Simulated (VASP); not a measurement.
Ba2Ni3N2:

```xyz
14
Lattice="7.4325 0.0000 0.0000 0.0000 5.2233 3.5265 0.0000 -5.2233 3.5265" Properties=species:S:1:pos:R:3 pbc="T T T"
Ba    4.3915   -1.7532    3.5374
Ba    3.0410    1.7532    3.5374
Ba    0.6753   -3.4700    3.5374
Ba    6.7572    3.4700    3.5374
Ni    5.5164    0.7990    1.7519
Ni    1.9161   -0.7990    1.7519
Ni    1.8002   -0.7990    5.2784
Ni    5.6323    0.7990    5.2784
Ni    3.7163    0.0000    0.1982
Ni    0.0000    0.0000    3.7247
N     5.3709   -4.4507    3.5003
N     2.0616    4.4507    3.5003
N     1.6546   -0.7726    3.5003
N     5.7779    0.7726    3.5003
```

The cell comes from a database or a generator and needn't be the stable form of this composition.

- Program: VASP 6.6.1
- Task: relaxation of cell and atoms
- Functional: PBEsol
- Potentials or basis: VASP PAW PBE potentials, release 64 (Ba_sv, Ni, N)
- Cutoff: 600 eV
- k mesh: 6 × 6 × 6
- Occupations: methfessel-paxton, width 0.1 eV
- Spin: no spin polarisation

At the start: pressure -2.2 GPa; volume 19.56 Å³/atom.

Task: Where does the relaxation end?

Result: Over 29 steps the energy falls by 3.9 meV/atom and the volume is 19.02 Å³/atom (-2.8 %); space group Aea2 (No. 41, to 0.05 Å).

Step by step:
```tsv
step	energy change (eV)	largest force (eV/Å)	pressure (GPa)	volume (Å³)
1	0.0000	0.0667	-2.24	273.81
2	-0.0205	0.1835	1.68	263.11
3	-0.0450	0.0782	-0.04	267.58
4	-0.0514	0.0788	-0.06	266.66
5	-0.0517	0.0824	-0.01	266.38
6	-0.0526	0.0500	0.03	266.14
7	-0.0526	0.0455	0.00	266.16
8	-0.0527	0.0504	0.02	266.06
9	-0.0528	0.0219	0.02	266.10
10	-0.0530	0.0177	0.02	266.17
11	-0.0531	0.0165	-0.09	266.38
12	-0.0532	0.0171	-0.10	266.32
13	-0.0533	0.0185	0.00	266.12
14	-0.0534	0.0168	0.00	266.10
15	-0.0535	0.0142	-0.03	266.04
16	-0.0534	0.0320	0.01	265.91
17	-0.0535	0.0198	0.00	266.00
18	-0.0536	0.0149	0.03	265.98
19	-0.0537	0.0156	0.01	265.93
20	-0.0536	0.0503	0.08	265.83
21	-0.0537	0.0226	0.06	265.91
22	-0.0538	0.0170	0.05	265.95
23	-0.0538	0.0242	-0.02	266.09
24	-0.0538	0.0207	0.01	266.06
25	-0.0539	0.0181	-0.01	266.10
26	-0.0540	0.0100	-0.02	266.22
27	-0.0538	0.0146	-0.13	266.45
28	-0.0540	0.0101	-0.12	266.31
29	-0.0540	0.0094	-0.06	266.28
```

Final structure:
```
Ba Ni N
1.0
     7.34059    0.00000    0.00000
     0.00000    5.16818    3.50943
     0.00000   -5.16818    3.50943
Ba Ni N
4 6 4
Direct
  0.59252 0.33488 0.66889
  0.40748 0.66889 0.33488
  0.09252 0.16889 0.83488
  0.90748 0.83488 0.16889
  0.74245 0.32593 0.17095
  0.25755 0.17095 0.32593
  0.24245 0.67095 0.82593
  0.75755 0.82593 0.67095
  0.50000 0.02720 0.02720
  0.00000 0.52720 0.52720
  0.72323 0.07193 0.92071
  0.27677 0.92071 0.07193
  0.22323 0.42071 0.57193
  0.77677 0.57193 0.42071
```

Caveat: the PAW data sets were made with another functional, which shifts forces and pressure a little; the run has no spin polarisation.

Timing: the PBEsol cell relaxation behind this (14 atoms in its input) needed 83 min (wall time) on 8 MPI ranks of Intel Xeon Platinum 8488C (Sapphire Rapids). Launch command: `mpirun -np 8 vasp_std > vasp.out`. The host was shared, so the time is rough.
